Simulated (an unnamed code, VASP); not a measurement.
# Cross-check of FeP between VASP and the unnamed code, part 2 of 2

One calculation is typed for both programs; each brings its own data sets and cutoff. How far apart do they land? The cell is taken from a series of VASP runs on this material, whose earlier steps may have relaxed, scaled or displaced it; both programs get it as it stands. Other levels of theory on this material are compared in a session of their own.

VASP 6.6.1 and the unnamed code.

So far. Step 2 (VASP: single point, PBE): The run ends at a pressure of -5.13 GPa, with forces up to 0.26 eV/Å.

### 3. The unnamed code: single point, PBE

Level of this step: the unnamed code beside VASP: Kohn-Sham DFT, plane waves, PBE (unnamed code).

The unnamed code runs on its default PAW (the set named soft_2) files.

The same cell, functional, mesh and smearing now go to the unnamed code, which takes its cutoff from its data sets.

File input.yaml:

```yaml
crystal:
  lattice:
    - [5.187, 0.0, 0.0]
    - [0.0, 3.093, 0.0]
    - [0.0, 0.0, 5.793]
  atoms:
    - { symbol: Fe, position: [0.495, 0.75, 0.3], spin: 3.0 }
    - { symbol: Fe, position: [0.505, 0.25, 0.7], spin: -3.0 }
    - { symbol: Fe, position: [0.005, 0.25, 0.8], spin: 3.0 }
    - { symbol: Fe, position: [0.995, 0.75, 0.2], spin: -3.0 }
    - { symbol: P, position: [0.31, 0.75, 0.93] }
    - { symbol: P, position: [0.69, 0.25, 0.07] }
    - { symbol: P, position: [0.19, 0.25, 0.43] }
    - { symbol: P, position: [0.81, 0.75, 0.57] }
hamiltonian:
  xc: pbe
  pseudopotentials: { kind: paw }
magnetization:
  spin_polarized: true
kpoints:
  mp_grid: { grid: [6, 10, 6] }
scf:
  occupations: { method: methfessel_paxton, width: 0.15 }
  n_extra_bands: 14
output:
  forces: true
  stress: true
  eigenvalues: true
  write_density: true
  write_potential: true
  elf: true
  volumetric_format: npy
```

On the command line:

```sh
dft run input.yaml --threads 4 --pin off --max-ram 9216MiB --backend cpu --events-out ev --progress --plain --runs-dir out
```

Numbers of over 12 decimals in the logs are rounded to 6 here.

The log of the run:

```text
scf.n_extra_bands = 14 over 42 filled bands (N_el = 84.0): the run solves 56 bands
Engine: dft, aarch64-unknown-linux-gnu
Pseudopotentials: kind: paw
Pseudopotential: Fe, paw, valence charge 16, recommended cutoff 420 eV (normal), Fe.paw
Pseudopotential: P, paw, valence charge 5, recommended cutoff 420 eV (normal), P.paw
Functional definition: PBE
  parameter kappa = 0.804
  parameter beta = 0.066725
  exchange = pbe_x(kappa = kappa, mu = beta*pi^2/3)
  correlation = pbe_c(beta = beta)
Crystal: 8 atoms, lattice volume = 92.939 Å³
Basis set: ecut = 420 eV, 1817 PW (Γ), exchange–correlation on 72×48×80 points (8 copies of the dense FFT grid, shifted against one another)
Bands: 56, of which v1, the nominal top of the filled ones, is band 42 counted from 1 (41 counted from 0)
Symmetry: 4 space group operations
Space group: Pmn21 (ITA 31), of the structure as read, at distance tolerance 4.5e-5 Å
Magnetic group: BNS 62.445 (UNI 543), of the structure as read, at distance tolerance 4.5e-5 Å
k-points: 96 of 360 (time reversal used)
Non-local potential: Fe, projectors of the file, l = 0: 3, l = 1: 2, l = 2: 3, l = 3: 1
Non-local potential: P, projectors of the file, l = 0: 2, l = 1: 2, l = 2: 2
PAW form: soft (Blöchl's): semilocal exchange-correlation on the pseudo side does not see the compensation charge
PAW one-centre angular grid: Fe, 590 points (default); XC on 64 Gauss nodes
PAW one-centre angular grid: P, 110 points (default); XC on 64 Gauss nodes
Initial density: superposition of atomic densities (chi_scale 0.1, normalization cell)
Starting moments: Σ|m| = 12 μB on 4 of 8 sites
Starting magnetic order: antiferromagnet; an inversion exchanges its spin sublattices: spin-degenerate at every k-point
Initial wavefunctions: pseudopotential atomic-orbital guess
Functional: x = pbe(κ = 0.804, μ = 0.219515), c = pbe(β = 0.066725)
SCF iter   1: F=—  HF=-20947.647687 eV  |F-HF|=—  |Δ(HF+E_count)|=         —  Δρ=1.28e-1 (↑1.28e-1 ↓1.28e-1)  dr2=4.83e0  dr2_m=1.22e1  M=0.000 μB ∫|m|=5.641 μB  β_m=0.30  ethr=3.10e-3  ⟨swp⟩=6.5  Hψ=42353  notcnv=0  defer=15
Mixer restart at iter 1: flushing history
preconditioner: auto → Kerker (q_TF=auto, 2.683 Å⁻¹)  [metal: Δε(μ)=0.009 eV  Ē_g=7.975 eV  σ=0.150 eV  W_gap=0.04  n_scr=38 (ndim 8)  ℏωp=27.8 eV  f_vac=0.000  D(μ)=1.87/eV (n_scr^D=8)]
spin=Collinear: Kerker preconditioning applied to the charge; magnetization (m = ρ↑ − ρ↓) channel mixes plain (no charge-response kernel on spin).
SCF iter   2: F=—  HF=-20945.291362 eV  |F-HF|=—  |Δ(HF+E_count)|=    2.36e0  Δρ=8.85e-2 (↑8.85e-2 ↓8.85e-2)  dr2=8.33e-1  dr2_m=6.37e0  M=0.000 μB ∫|m|=5.465 μB  β_m=0.57  ethr=3.10e-3  ⟨swp⟩=2.4  Hψ=17637  notcnv=0  defer=926
SCF iter   3: F=—  HF=-20950.021089 eV  |F-HF|=—  |Δ(HF+E_count)|=    4.73e0  Δρ=5.04e-2 (↑5.04e-2 ↓5.04e-2)  dr2=6.80e-1  dr2_m=1.85e0  M=0.000 μB ∫|m|=4.128 μB  β_m=0.65  ethr=9.92e-4  ⟨swp⟩=3.0  Hψ=21508  notcnv=0  defer=926
SCF iter   4: F=—  HF=-20949.663726 eV  |F-HF|=—  |Δ(HF+E_count)|=   3.57e-1  Δρ=1.02e-2 (↑1.02e-2 ↓1.02e-2)  dr2=4.84e-1  dr2_m=1.18e-2  M=-0.000 μB ∫|m|=3.280 μB  β_m=0.75  ethr=8.09e-4  ⟨swp⟩=2.3  Hψ=20301  notcnv=0  defer=988
SCF iter   5: F=—  HF=-20949.556482 eV  |F-HF|=—  |Δ(HF+E_count)|=   1.07e-1  Δρ=9.59e-3 (↑9.59e-3 ↓9.59e-3)  dr2=2.47e-1  dr2_m=3.08e-3  M=-0.000 μB ∫|m|=3.084 μB  β_m=0.87  ethr=5.76e-4  ⟨swp⟩=2.0  Hψ=16192  notcnv=0  defer=988
SCF iter   6: F=—  HF=-20949.640265 eV  |F-HF|=—  |Δ(HF+E_count)|=   8.38e-2  Δρ=4.65e-3 (↑4.65e-3 ↓4.65e-3)  dr2=6.33e-2  dr2_m=3.35e-4  M=-0.000 μB ∫|m|=3.176 μB  β_m=0.94  ethr=2.94e-4  ⟨swp⟩=2.0  Hψ=14388  notcnv=0  defer=1002
SCF iter   7: F=—  HF=-20949.656094 eV  |F-HF|=—  |Δ(HF+E_count)|=   1.58e-2  Δρ=1.56e-3 (↑1.56e-3 ↓1.56e-3)  dr2=6.66e-3  dr2_m=3.00e-4  M=-0.000 μB ∫|m|=3.210 μB  β_m=0.97  ethr=7.53e-5  ⟨swp⟩=2.0  Hψ=14714  notcnv=0  defer=1002
SCF iter   8: F=—  HF=-20949.656587 eV  |F-HF|=—  |Δ(HF+E_count)|=   4.93e-4  Δρ=3.54e-4 (↑3.54e-4 ↓2.65e-4)  dr2=1.37e-4  dr2_m=4.91e-5  M=0.000 μB ∫|m|=3.202 μB  β_m=0.98  ethr=7.92e-6  ⟨swp⟩=2.1  Hψ=13659  notcnv=0  defer=1002
SCF iter   9: F=—  HF=-20949.656601 eV  |F-HF|=—  |Δ(HF+E_count)|=   1.42e-5  Δρ=1.98e-4 (↑1.18e-4 ↓1.98e-4)  dr2=7.02e-5  dr2_m=1.65e-6  M=0.000 μB ∫|m|=3.196 μB  β_m=0.68  ethr=1.64e-7  ⟨swp⟩=2.2  Hψ=17858  notcnv=0  defer=1002
SCF iter  10: F=—  HF=-20949.644793 eV  |F-HF|=—  |Δ(HF+E_count)|=         —  Δρ=5.29e-4 (↑5.29e-4 ↓4.88e-4)  dr2=1.68e-4  dr2_m=8.03e-5  M=-0.000 μB ∫|m|=3.207 μB  β_m=0.68  ethr=8.35e-8  ⟨swp⟩=2.1  Hψ=13462  notcnv=0  defer=1002
Mixer restart at iter 10: flushing history
iteration 10: the input's own smearing fills from here on; a Gaussian of 0.15 eV has filled iterations ahead of it
SCF iter  11: F=—  HF=-20949.644754 eV  |F-HF|=—  |Δ(HF+E_count)|=   3.94e-5  S|Δr|=    0.00e0  Δρ=4.38e-4 (↑1.68e-4 ↓4.38e-4)  dr2=2.35e-4  dr2_m=3.54e-5  M=0.000 μB ∫|m|=3.211 μB  β_m=0.78  ethr=8.35e-8  ⟨swp⟩=2.0  Hψ=17779  notcnv=0  defer=1002
SCF iter  12: F=—  HF=-20949.645065 eV  |F-HF|=—  |Δ(HF+E_count)|=   3.11e-4  S|Δr|=    0.00e0  Δρ=1.42e-3 (↑1.42e-3 ↓1.18e-3)  dr2=6.50e-3  dr2_m=2.05e-5  M=-0.002 μB ∫|m|=3.215 μB  β_m=0.48  ethr=8.35e-8  ⟨swp⟩=2.1  Hψ=17730  notcnv=0  defer=1002  recentre
SCF iter  13: F=—  HF=-20949.644763 eV  |F-HF|=—  |Δ(HF+E_count)|=   3.02e-4  S|Δr|=    0.00e0  Δρ=3.49e-4 (↑1.47e-4 ↓3.49e-4)  dr2=2.05e-4  dr2_m=1.30e-5  M=0.000 μB ∫|m|=3.216 μB  β_m=0.44  ethr=8.35e-8  ⟨swp⟩=2.0  Hψ=17696  notcnv=0  defer=1002
SCF iter  14: F=—  HF=-20949.644756 eV  |F-HF|=—  |Δ(HF+E_count)|=   6.39e-6  S|Δr|=    0.00e0  Δρ=1.42e-4 (↑1.42e-4 ↓1.08e-4)  dr2=1.81e-5  dr2_m=7.72e-6  M=-0.000 μB ∫|m|=3.219 μB  β_m=0.35  ethr=8.35e-8  ⟨swp⟩=2.0  Hψ=12780  notcnv=0  defer=1002
SCF iter  15: F=—  HF=-20949.644756 eV  |F-HF|=—  |Δ(HF+E_count)|=   5.33e-8  S|Δr|=    0.00e0  Δρ=5.59e-5 (↑5.59e-5 ↓5.39e-5)  dr2=2.94e-7  dr2_m=2.36e-6  M=-0.000 μB ∫|m|=3.223 μB  β_m=0.74  ethr=2.15e-8  ⟨swp⟩=2.0  Hψ=12719  notcnv=0  defer=1002
SCF iter  16: F=—  HF=-20949.644758 eV  |F-HF|=—  |Δ(HF+E_count)|=   1.32e-6  S|Δr|=    0.00e0  Δρ=1.37e-5 (↑1.37e-5 ↓1.24e-5)  dr2=1.34e-7  dr2_m=9.28e-8  M=-0.000 μB ∫|m|=3.228 μB  β_m=0.87  ethr=1.19e-10  ⟨swp⟩=14.6  Hψ=77791  notcnv=0
SCF iter  17: F=-20949.644758 eV  HF=-20949.644758 eV  |F-HF|=1.57e-8  |Δ(HF+E_count)|=   7.03e-8  S|Δr|=    0.00e0  Δρ=3.91e-6 (↑3.91e-6 ↓2.66e-6)  dr2=2.25e-8  dr2_m=3.12e-9  M=-0.000 μB ∫|m|=3.229 μB  ethr=1.19e-10  ⟨swp⟩=7.2  Hψ=57365  notcnv=0
SCF 1 converged in 17 iterations: F = -20949.644758 eV  dr2 = 2.25e-8
  greatest PAW one-centre occupation: 1.001 electrons in one spin orbital (limit 2), on the Fe atom at site 3 (counted from 0), in its partial waves of l = 1
this state was not tested for a lower state beside it, because cold or Methfessel-Paxton smearing, or corrected tetrahedra, fill the levels in a way that the test cannot read (fill_not_monotonic; see scf.lower_state_search)
SCF converged after 17 iterations
Magnetization: -0.0000 μB (42.0000 up, 42.0000 down)
Absolute magnetization: 3.2290 μB (∫|ρ↑−ρ↓|, with the PAW one-centre terms)
Spin contamination: 0.9966 ħ² per cell (⟨S²⟩ above its minimum at these occupations)
Per-site moments (μB) at R_I (Å): [(0.723935, 0.933024), (-0.723937, 0.933024), (0.723935, 0.933024), (-0.723937, 0.933024), (-0.00021633, 0.933024), (0.000216734, 0.933024), (-0.00021633, 0.933024), (0.000216734, 0.933024)]
Free energy (F): -20949.644758 eV
Harris-Foulkes:  -20949.644758 eV  (|F-HF|=1.57e-8)
Internal energy: -20949.653188 eV  (E = F + TS)
E sigma→0 (E₀):  -20949.646865 eV
Entropy (-TS):   0.008430 eV (1.054 meV/atom)
Fermi energy:    16.177673 eV
Step filling:    the computed levels leave a gap of 0.0000 eV = 0.0 smearing widths at the electron count; against every level under it full and every level over it empty, smearing changes F+E_penalty+E_count by +1.931 meV and its σ→0 estimate by -0.177 meV
--- Per-component energies (eV) ---
  E_band       = -826.596443
  E_kinetic    = 1720.627592
  E_local      = -10559.768241  (includes V_loc(G=0)·N_el)
  E_nonlocal   = 988.813222
  E_hartree    = 4553.272517
  E_xc         = -730.725868
  E_vxc        = -868.494518  (∫ρ·V_xc dr)
  E_paw        = -7735.147896  (= ΣΔE_a)
  E_vpaw       = -1214.327570  (= ΣTr[D̂ρ^β])
  E_aug_tail   = 0.003508  (compensation charges beyond the density's cutoff)
  E_ewald      = -9186.728022
  E_smearing   = 0.008430  (= −TS)
  E_closure    = -0.000000  (closes the sum)
  Σ components = -20949.644758   (vs F -20949.644758, Δ=0.00e0)
--- Forces (eV/Å), atoms counted from 1 ---
  atom   1  Fe     0.18909700     0.00000000    -0.19150681
  atom   2  Fe    -0.18909638     0.00000000     0.19151319
  atom   3  Fe    -0.18909700     0.00000000    -0.19150681
  atom   4  Fe     0.18909638     0.00000000     0.19151319
  atom   5  P     -0.10741118     0.00000000     0.16160472
  atom   6  P      0.10740098     0.00000000    -0.16159886
  atom   7  P      0.10741118     0.00000000     0.16160472
  atom   8  P     -0.10740098     0.00000000    -0.16159886
  max |Σ_I F_I| component: 2.45e-5 eV/Å
--- Stress (GPa, compression-positive) ---
       -4.604603       0.000000       0.000000
        0.000000      -4.797502       0.000000
        0.000000       0.000000      -5.397957
  P = ⅓ Tr σ = -4.9334 GPa (-49.334 kbar)
--- Band table (eV; the first three rows and the last of 192) ---
  k-point 0 ↑: bands = [... 38 lower, 15.2772, 15.6123, 15.6232, 16.0071, 16.0614, 16.7760, 17.8777, 17.9401, ... 10 higher]
  k-point 1 ↑: bands = [... 38 lower, 15.2083, 15.6139, 15.8269, 15.9593, 16.2882, 16.8409, 17.8119, 18.0014, ... 10 higher]
  k-point 2 ↑: bands = [... 38 lower, 15.2807, 15.6665, 15.7426, 15.8158, 16.9833, 17.0182, 17.5634, 18.2232, ... 10 higher]
  k-point 95 ↓: bands = [... 38 lower, 15.5923, 15.5923, 15.6648, 15.6648, 16.7387, 16.7387, 18.3221, 18.3221, ... 10 higher]
```

Run time: 56 s. Hardware: 4 threads of Arm Neoverse V2, shared host; peak memory 1 GiB.

The run ends at a pressure of -4.93 GPa, with forces up to 0.27 eV/Å.

### 4. Differences

Known differences besides the potentials themselves: the data sets hold 84 valence electrons in the unnamed code (default PAW (the set named soft_2) files) and 52 in VASP; the cutoff is 420 eV in the unnamed code and 400 eV in VASP; VASP leaves aspherical gradient terms in its spheres out (LASPH is not set), the unnamed code keeps them; site moments are counted in spheres of each program's own size. Total energies have different zeros and are not compared.

Both answers:

```
                                        quantity  unnamed  VASP  difference
                                  pressure (GPa)   -4.93  -5.13       +0.19
pressure without the unnamed code's Pulay correction (GPa)   -5.00  -5.13       +0.13
                              moment on Fe1 (μB)    0.72   0.75       -0.03
                              moment on Fe2 (μB)   -0.72  -0.75       +0.03
                              moment on Fe3 (μB)    0.72   0.75       -0.03
                              moment on Fe4 (μB)   -0.72  -0.75       +0.03
```

Forces (eV/Å; atoms numbered as in POSCAR):

```
atom        unnamed x, y, z           VASP x, y, z
 Fe1   0.189, 0.000, -0.192   0.170, 0.000, -0.192
 Fe2   -0.189, 0.000, 0.192   -0.170, 0.000, 0.192
 Fe3  -0.189, 0.000, -0.192  -0.170, 0.000, -0.192
 Fe4    0.189, 0.000, 0.192    0.170, 0.000, 0.192
  P5   -0.107, 0.000, 0.162   -0.110, 0.000, 0.168
  P6   0.107, 0.000, -0.162   0.110, 0.000, -0.168
  P7    0.107, 0.000, 0.162    0.110, 0.000, 0.168
  P8  -0.107, 0.000, -0.162  -0.110, 0.000, -0.168
```

The forces differ by 8.3 meV/Å r.m.s., which is 6.2 % of the r.m.s. force of 0.13 eV/Å (both taken over all components). The unnamed code's pressure holds a Pulay correction of 0.06 GPa; VASP's holds none.

### 5. Summary of results

```
r.m.s. force difference (single point, PBE) : 8.3 meV/Å
```

**Reading.** The r.m.s. force difference is 8.3 meV/Å (single point, PBE), within the 12 meV/Å picked in this series as the mark of a large difference. 3 further runs of this series are not shown here. How closely two codes agree says nothing of how well the functional describes the real material.

[Lines on the potential files, build, host, timing and source positions are cut from VASP's logs without a mark.]

[Logs are printed without paths, hosts, clocks, repeated set-up lines and the standing remarks that a program may print on its own settings, such as how far it seeks lower states.]

[Hosts, paths, dates, database ids (printed as entryN), source tags and the programs' standing remarks are cut or masked in the printed files.]
